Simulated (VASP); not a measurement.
# MnRh (Pm-3m) in VASP: a series of runs

Runs on MnRh. Level: PBEsol. Tasks: single point.

Everything below comes from runs of VASP 6.6.1. Logs are shortened: lines on timing, memory, paths and dates and some standing lists are left out, and cuts for length are marked.

## (1) The cell of the first run

Symmetry: Pm-3m, No. 221, cubic system. The conventional cell has a = 2.714 Å, b = 2.714 Å, c = 2.714 Å, α = 90.00°, β = 90.00°, γ = 90.00°. Within 3.1 Å of Mn (site symmetry m-3m) lie 8 Rh at 2.35 Å and 6 Mn at 2.71 Å. Within 3.1 Å of Rh (site symmetry m-3m) lie 8 Mn at 2.35 Å and 6 Rh at 2.71 Å.

## (2) Single point, PBEsol, collinear spin, ferromagnetic start (10.00 Å³/atom)

Contents of INCAR:

```
SYSTEM = MnRh
  PREC = Accurate
  ENCUT = 520
  EDIFF = 1E-7
  ISMEAR = 0
  SIGMA = 0.15
  LREAL = .FALSE.
  LASPH = .TRUE.
  NELM = 150
  ALGO = Normal
  ISIF = 2
  LWAVE = .FALSE.
  LCHARG = .FALSE.
  ISPIN = 2
  MAGMOM = 0.7 0.2
  LORBIT = 11
  NUPDOWN = 0.9
  LMAXMIX = 4
  GGA = PS
  NBANDS = 25
```

Contents of KPOINTS:

```
Automatic mesh
0
G
  16 16 16
  0 0 0
```

Contents of POSCAR:

```
MnRh
1.0
    2.7143271330      0.0000000000      0.0000000000
    0.0000000000      2.7143271330      0.0000000000
    0.0000000000      0.0000000000      2.7143271330
Mn Rh
1 1
Direct
    0.0000000000      0.0000000000      0.0000000000
    0.5000000000      0.5000000000      0.5000000000
```

Potentials or basis: VASP PAW PBE potentials, release 64 (Mn_pv, Rh_pv).

Launch:

```bash
$ cat potpaw_PBE.64/Mn_pv/POTCAR potpaw_PBE.64/Rh_pv/POTCAR > POTCAR
$ mpirun -np 1 vasp_std > vasp.out
```

OUTCAR:

```text
SYSTEM = MnRh
   PREC = Accurate
   ENCUT = 520
   EDIFF = 1E-7
   ISMEAR = 0
   LREAL = .FALSE.
   LASPH = .TRUE.
   NELM = 150
   ISIF = 2
   ISPIN = 2
   LORBIT = 11
   NUPDOWN = 0.9
   GGA = PS

 ion  position               nearest neighbor table
   1  0.000  0.000  0.000-   2 2.35   2 2.35   2 2.35   2 2.35   2 2.35   2 2.35   2 2.35   2 2.35

   2  0.500  0.500  0.500-   1 2.35   1 2.35   1 2.35   1 2.35   1 2.35   1 2.35   1 2.35   1 2.35

  LATTYP: Found a simple cubic cell.
 ALAT       =     2.7143271330

  Lattice vectors:

 A1 = (   2.7143271330,   0.0000000000,   0.0000000000)
 A2 = (   0.0000000000,   2.7143271330,   0.0000000000)
 A3 = (   0.0000000000,   0.0000000000,   2.7143271330)

Analysis of symmetry for initial positions (statically):
=====================================================================
 Subroutine PRICEL returns:
 Original cell was already a primitive cell.

 Routine SETGRP: Setting up the symmetry group for a
 simple cubic supercell.

 Subroutine GETGRP returns: Found 48 space group operations
 (whereof 48 operations were pure point group operations)
 out of a pool of 48 trial point group operations.

The static configuration has the point symmetry O_h .

Analysis of symmetry for dynamics (positions and initial velocities):
=====================================================================
 Subroutine PRICEL returns:
 Original cell was already a primitive cell.

 Routine SETGRP: Setting up the symmetry group for a
 simple cubic supercell.

 Subroutine GETGRP returns: Found 48 space group operations
 (whereof 48 operations were pure point group operations)
 out of a pool of 48 trial point group operations.

The dynamic configuration has the point symmetry O_h .

Analysis of structural, dynamic, and magnetic symmetry:
=====================================================================
 Subroutine PRICEL returns:
 Original cell was already a primitive cell.

 Routine SETGRP: Setting up the symmetry group for a
 simple cubic supercell.

 Subroutine GETGRP returns: Found 48 space group operations
 (whereof 48 operations were pure point group operations)
 out of a pool of 48 trial point group operations.

The overall configuration has the point symmetry O_h .

 Subroutine INISYM returns: Found 48 space group operations
 (whereof 48 operations are pure point group operations),
 and found     1 'primitive' translations

----------------------------------------------------------------------------------------

                                     Primitive cell

  volume of cell :      19.9980

  direct lattice vectors                    reciprocal lattice vectors
     2.714327133  0.000000000  0.000000000     0.368415431  0.000000000  0.000000000
     0.000000000  2.714327133  0.000000000     0.000000000  0.368415431  0.000000000
     0.000000000  0.000000000  2.714327133     0.000000000  0.000000000  0.368415431

  length of vectors
     2.714327133  2.714327133  2.714327133     0.368415431  0.368415431  0.368415431

  position of ions in fractional coordinates (direct lattice)
     0.000000000  0.000000000  0.000000000
     0.500000000  0.500000000  0.500000000

  ion indices of the primitive-cell ions
   primitive index   ion index
                 1           1
                 2           2

----------------------------------------------------------------------------------------

 KPOINTS: Automatic mesh

Automatic generation of k-mesh.
 Grid dimensions read from file:
 generate k-points for:   16   16   16

 Generating k-lattice:

  Cartesian coordinates                     Fractional coordinates (reciprocal lattice)
     0.023025964  0.000000000  0.000000000     0.062500000  0.000000000  0.000000000
     0.000000000  0.023025964  0.000000000     0.000000000  0.062500000  0.000000000
     0.000000000  0.000000000  0.023025964     0.000000000  0.000000000  0.062500000

  Length of vectors
     0.023025964  0.023025964  0.023025964

  Shift w.r.t. Gamma in fractional coordinates (k-lattice)
     0.000000000  0.000000000  0.000000000

 Subroutine IBZKPT returns following result:
 ===========================================

 Found    165 irreducible k-points:

 Following reciprocal coordinates:
            Coordinates               Weight
  0.000000  0.000000  0.000000      1.000000
  0.062500  0.000000  0.000000      6.000000
  0.125000  0.000000  0.000000      6.000000
  0.187500  0.000000  0.000000      6.000000
  0.250000  0.000000  0.000000      6.000000
  0.312500  0.000000  0.000000      6.000000
[... 16 lines left out ...]
  0.437500  0.125000  0.000000     24.000000
  0.500000  0.125000  0.000000     12.000000
 [... further k-points ...]
   k-points           NKPTS =    165   k-points in BZ     NKDIM =    165   number of bands    NBANDS=     25
   number of dos      NEDOS =    301   number of ions     NIONS =      2
   total plane-waves  NPLWV =   8000
   dimension x,y,z NGX =    20 NGY =   20 NGZ =   20
   dimension x,y,z NGXF=    40 NGYF=   40 NGZF=   40
   ions per type =               1   1
   NGX,Y,Z   is equivalent  to a cutoff of  12.25, 12.25, 12.25 a.u.
   NGXF,Y,Z  is equivalent  to a cutoff of  24.50, 24.50, 24.50 a.u.
 SYSTEM =  MnRh
   PREC   = accura    normal or accurate (medium, high low for compatibility)
   ISTART =      0    job   : 0-new  1-cont  2-samecut
   ICHARG =      2    charge: 1-file 2-atom 10-const
   ISPIN  =      2    spin polarized calculation?
   LNONCOLLINEAR =      F non collinear calculations
   LSORBIT =      F    spin-orbit coupling
   LASPH  =      T    aspherical Exc in radial PAW
   ENCUT  =  520.0 eV  38.22 Ry    6.18 a.u.   5.05  5.05  5.05*2*pi/ulx,y,z
   NELM   =    150;   NELMIN=  2; NELMDL= -5     # of ELM steps
   EDIFF  = 0.1E-06   stopping-criterion for ELM
   LREAL  =      F    real-space projection
   EDIFFG = 0.1E-05   stopping-criterion for IOM
   NSW    =      0    number of steps for IOM
   IBRION =     -1    ionic relax: 0-MD 1-quasi-New 2-CG
   NFREE  =      0    steps in history (QN), initial steepest desc. (CG)
   ISIF   =      2    stress and relaxation
   ISYM   =      2    0-nonsym 1-usesym 2-fastsym
   POTIM  = 0.5000    time-step for ionic-motion
   TEBEG  =    0.0;   TEEND  =   0.0 temperature during run
   PSTRESS=    0.0 pullay stress
   NELECT =      28.0000    total number of electrons
   NUPDOWN=       0.9000    fix difference up-down
   EMIN   =  10.00;   EMAX   =-10.00  energy-range for DOS
   EFERMI =   0.00;   METHOD = LEGACY
   ISMEAR =     0;   SIGMA  =   0.15  broadening in eV -4-tet -1-fermi 0-gaus
   EFERMI_NEDOS =   21; number of points for ismear=-14 and -15
   IALGO  =     38    algorithm
   IMIX   =      4    mixing-type and parameters
     AMIX     =   0.40;   BMIX     =  1.00
     AMIX_MAG =   1.60;   BMIX_MAG =  1.00
  volume/ion in A,a.u.               =      10.00        67.48
  Fermi-wavevector in a.u.,A,eV,Ry     =   1.831465  3.460967 45.637539  3.354265
  Thomas-Fermi vector in A             =   2.885714
   LORBIT       =     11    0 simple, 1 ext, 2 COOP (PROOUT), +10 PAW based schemes
   GGA     = PS    functional components
   LHFCALC =     F    Hartree Fock is set to
   AEXX    =    0.0000 exact exchange contribution
   IVDW    =     0    specifies the selected vdW correction
   LEPSILON=     F    determine dielectric tensor
   LRPA    =     F    only Hartree local field effects (RPA)
 spin polarized calculation
 Gauss-broadening in eV      SIGMA  =   0.15
  energy-cutoff  :      520.00
  volume of cell :       20.00
 maximum number of plane-waves:       554
   NGX = 11   NGY = 11   NGZ = 11

 number of electron      28.0000030 magnetization       0.9000004

 Free energy of the ion-electron system (eV)
  ---------------------------------------------------
  ext. energy  EPLUGINS =         0.00000000
  ---------------------------------------------------
  free energy    TOTEN  =       -16.01524600 eV

  energy without entropy =      -15.96723887  energy(sigma->0) =      -15.99124244

 E-fermi :  15.2286     XC(G=0): -15.5114

 val. band max:       15.2271338037   @ k =   0.2500   0.2500   0.1250
 cond. band min:      15.1502308500   @ k =   0.5000   0.3125   0.3125
 fundamental gap:     -0.0769029537
 Fermi energy:        15.1493014834

 spin component 1

 k-point     1 :       0.0000    0.0000    0.0000
  band No.  band energies     occupation
      1     -33.3617      1.00000
      2     -33.3617      1.00000
      3     -33.3617      1.00000
      4     -32.0456      1.00000
      5     -32.0456      1.00000
      6     -32.0456      1.00000
[... 17 lines left out ...]
     24      36.1578      0.00000
     25      36.1578      0.00000

 k-point     2 :       0.0625    0.0000    0.0000
  band No.  band energies     occupation
      1     -33.3631      1.00000
      2     -33.3543      1.00000
      3     -33.3543      1.00000
      4     -32.0670      1.00000
      5     -32.0519      1.00000
      6     -32.0519      1.00000
[... 608 lines left out ...]
 k-point    24 :       0.5000    0.1250    0.0000
  band No.  band energies     occupation
      1     -33.3964      1.00000
      2     -33.2781      1.00000
      3     -33.1301      1.00000
      4     -32.5350      1.00000
      5     -32.2406      1.00000
      6     -32.2300      1.00000
[... 17 lines left out ...]
     24      37.2633      0.00000
     25      37.3030      0.00000

 [... further k-points ...]

 spin component 2

 k-point     1 :       0.0000    0.0000    0.0000
  band No.  band energies     occupation
      1     -32.7775      1.00000
      2     -32.7775      1.00000
      3     -32.7775      1.00000
      4     -31.7187      1.00000
      5     -31.7187      1.00000
      6     -31.7187      1.00000
[... 17 lines left out ...]
     24      36.2051      0.00000
     25      36.3578      0.00000

 k-point     2 :       0.0625    0.0000    0.0000
  band No.  band energies     occupation
      1     -32.7784      1.00000
      2     -32.7681      1.00000
      3     -32.7681      1.00000
      4     -31.7410      1.00000
      5     -31.7271      1.00000
      6     -31.7271      1.00000
[... 608 lines left out ...]
 k-point    24 :       0.5000    0.1250    0.0000
  band No.  band energies     occupation
      1     -32.7383      1.00000
      2     -32.7308      1.00000
      3     -32.4112      1.00000
      4     -32.1739      1.00000
      5     -32.0481      1.00000
      6     -31.9829      1.00000
[... 17 lines left out ...]
     24      37.4352      0.00000
     25      37.4491      0.00000

 [... further k-points ...]
[... 5 lines left out ...]
  --------------------------------------------------------------------------------------
  -------------------------------------------------------------------------------------
  Total       11.7886305     11.7886305     11.7886305     -0.0000000      0.0000000     -0.0000000
  in kB      944.4682736    944.4682736    944.4682736     -0.0000000      0.0000000     -0.0000000
  external PRESSURE =     944.4682736 kB  Pullay stress =       0.0000000 kB

 VOLUME and BASIS-vectors are now :
 -----------------------------------------------------------------------------
  energy-cutoff  :      520.00
  volume of cell :       20.00
      direct lattice vectors                 reciprocal lattice vectors
     2.714327133  0.000000000  0.000000000     0.368415431  0.000000000  0.000000000
     0.000000000  2.714327133  0.000000000     0.000000000  0.368415431  0.000000000
     0.000000000  0.000000000  2.714327133     0.000000000  0.000000000  0.368415431

 POSITION                                       TOTAL-FORCE (eV/Angst)
 -----------------------------------------------------------------------------------
      0.00000      0.00000      0.00000         0.000000      0.000000      0.000000
      1.35716      1.35716      1.35716         0.000000      0.000000      0.000000
 -----------------------------------------------------------------------------------
    total drift:                               -0.000000      0.000000     -0.000000

  FREE ENERGIE OF THE ION-ELECTRON SYSTEM (eV)
  ---------------------------------------------------
  free  energy   TOTEN  =       -16.0152460034 eV

  energy  without entropy=      -15.9672388686  energy(sigma->0) =      -15.99124244

 total charge

# of ion       s       p       d       tot
------------------------------------------
    1        0.464   6.489   5.382  12.336
    2        0.542   6.513   7.336  14.391
--------------------------------------------------
tot          1.007  13.002  12.718  26.727

 magnetization (x)

# of ion       s       p       d       tot
------------------------------------------
    1       -0.001   0.001   0.668   0.668
    2       -0.005  -0.007   0.228   0.217
--------------------------------------------------
tot         -0.006  -0.006   0.897   0.885
```

It took 3.4 min on 1 thread of Intel Xeon 8259CL, shared host; peak memory 0.23 GiB.

What came out:

```yaml
Free_energy: -16.0152 eV
Pressure: 94.4 GPa
Net_moment: 0.90 μB per cell
Site_moments: Mn +0.67; Rh +0.22 μB
Valence_electrons_inside_the_program's_atomic_spheres: Mn 12.34; Rh 14.39
```

Caveat: the cell stands under pressure; the PAW data sets were made with another functional, which shifts forces and pressure a little; the total moment is fixed, so each spin has its own Fermi level and the state may be an excited one.

## (3) Single point, PBEsol, collinear spin, ferromagnetic start (13.33 Å³/atom)

This run uses another cell than the first one, of 13.33 Å³/atom.

Contents of INCAR:

```
SYSTEM = MnRh
ALGO = Fast ; EDIFF = 1E-6
ENCUT = 520 ; GGA = PS
ISIF = 2 ; ISMEAR = 0
ISPIN = 2 ; LASPH = .True.
LCHARG = .False. ; LMAXMIX = 4
LORBIT = 11 ; LREAL = .False.
LWAVE = .False. ; MAGMOM = 0.7 0.2
NBANDS = 25 ; NELM = 150
NUPDOWN = 0.9 ; PREC = Accurate
SIGMA = 0.15
```

Contents of KPOINTS:

```
k-points
0
Gamma
  16 16 16
  0 0 0
```

Contents of POSCAR:

```
MnRh
1.0
    2.9874929526      0.0000000000      0.0000000000
    0.0000000000      2.9874929526      0.0000000000
    0.0000000000      0.0000000000      2.9874929526
Mn Rh
1 1
Direct
    0.0000000000      0.0000000000      0.0000000000
    0.5000000000      0.5000000000      0.5000000000
```

Potentials or basis: VASP PAW PBE potentials, release 64 (Mn_pv, Rh_pv).

Launch:

```bash
$ cat potpaw_PBE.64/Mn_pv/POTCAR potpaw_PBE.64/Rh_pv/POTCAR > POTCAR
$ mpirun -np 1 vasp_std > vasp.out
```

Run time: 68 s. Hardware: 1 thread of Intel Xeon 6975P-C (Granite Rapids), shared host; peak memory 0.28 GiB.

The run converged. Its results:

- Free energy: -17.0555 eV
- Pressure: -15.9 GPa
- Net moment: 0.90 μB per cell
- Site moments: Mn +1.08; Rh -0.19 μB
- Valence electrons inside the program's atomic spheres: Mn 11.69; Rh 13.79

Caveat: the cell stands under tension; the PAW data sets were made with another functional, which shifts forces and pressure a little; the total moment is fixed, so each spin has its own Fermi level and the state may be an excited one.

## (4) Single point, PBEsol, collinear spin, ferromagnetic start (13.33 Å³/atom)

This run uses another cell than the first one, of 13.33 Å³/atom.

Contents of INCAR:

```
PREC     = Accurate       # precision mode
ENCUT    = 520            # plane-wave cutoff, eV
EDIFF    = 1E-6           # SCF threshold, eV
ISMEAR   = 0              # smearing method
SIGMA    = 0.15           # smearing width, eV
LREAL    = False          # projectors in reciprocal space
LASPH    = True           # aspherical terms in the spheres
NELM     = 150            # most SCF steps
ALGO     = Fast           # electronic algorithm
ISIF     = 2              # what is computed and relaxed
LWAVE    = False          # write WAVECAR
LCHARG   = False          # write CHGCAR
ISPIN    = 2              # spin polarisation
MAGMOM   = 2.1 0.6        # initial moments
LORBIT   = 11             # projections on sites
NUPDOWN  = 2.7            # fixed moment
LMAXMIX  = 4              # l up to which the mixer works
GGA      = PS             # functional
NBANDS   = 25             # bands
```

Contents of KPOINTS:

```
regular mesh
0
Gamma
  16 16 16
```

POSCAR is that of step 3.

Launch:

```bash
$ cat potpaw_PBE.64/Mn_pv/POTCAR potpaw_PBE.64/Rh_pv/POTCAR > POTCAR
$ mpirun -np 1 vasp_std > vasp.out
```

Run time: 62 s. Hardware: 1 thread of Intel Xeon 6975P-C (Granite Rapids), shared host; peak memory 0.27 GiB.

It converged, with:

- Free energy: -17.6140 eV
- Pressure: -6.8 GPa
- Net moment: 2.70 μB per cell
- Site moments: Mn +2.70; Rh -0.05 μB
- Valence electrons inside the program's atomic spheres: Mn 11.67; Rh 13.83

Caveat: the cell stands under tension; the PAW data sets were made with another functional, which shifts forces and pressure a little; the total moment is fixed, so each spin has its own Fermi level and the state may be an excited one.

## (5) Summary

| fixed moment (μB) | cell | pressure (GPa) | moment (μB) |
| --- | --- | --- | --- |
| 0.9 | a = 2.714 Å, 2 atoms | 94.4 | 0.90 |
| 0.9 | a = 2.987 Å, 2 atoms | -15.9 | 0.90 |
| 2.7 | a = 2.987 Å, 2 atoms | -6.8 | 2.70 |

Alike in all rows: task single point; level PBEsol; potentials or basis VASP PAW PBE potentials, release 64 (Mn_pv, Rh_pv); spin collinear, ferromagnetic start; k mesh 16 × 16 × 16; cutoff (eV) 520; smearing gaussian 0.15 eV.

Caveats: the PAW data sets were made with another functional, which shifts forces and pressure a little; the total moment is fixed, so each spin has its own Fermi level and the state may be an excited one; the cell stands under tension (at least some runs); the cell stands under pressure (at least some runs).

Total energies depend on the potentials used, so only differences within one code and one set of settings carry meaning.
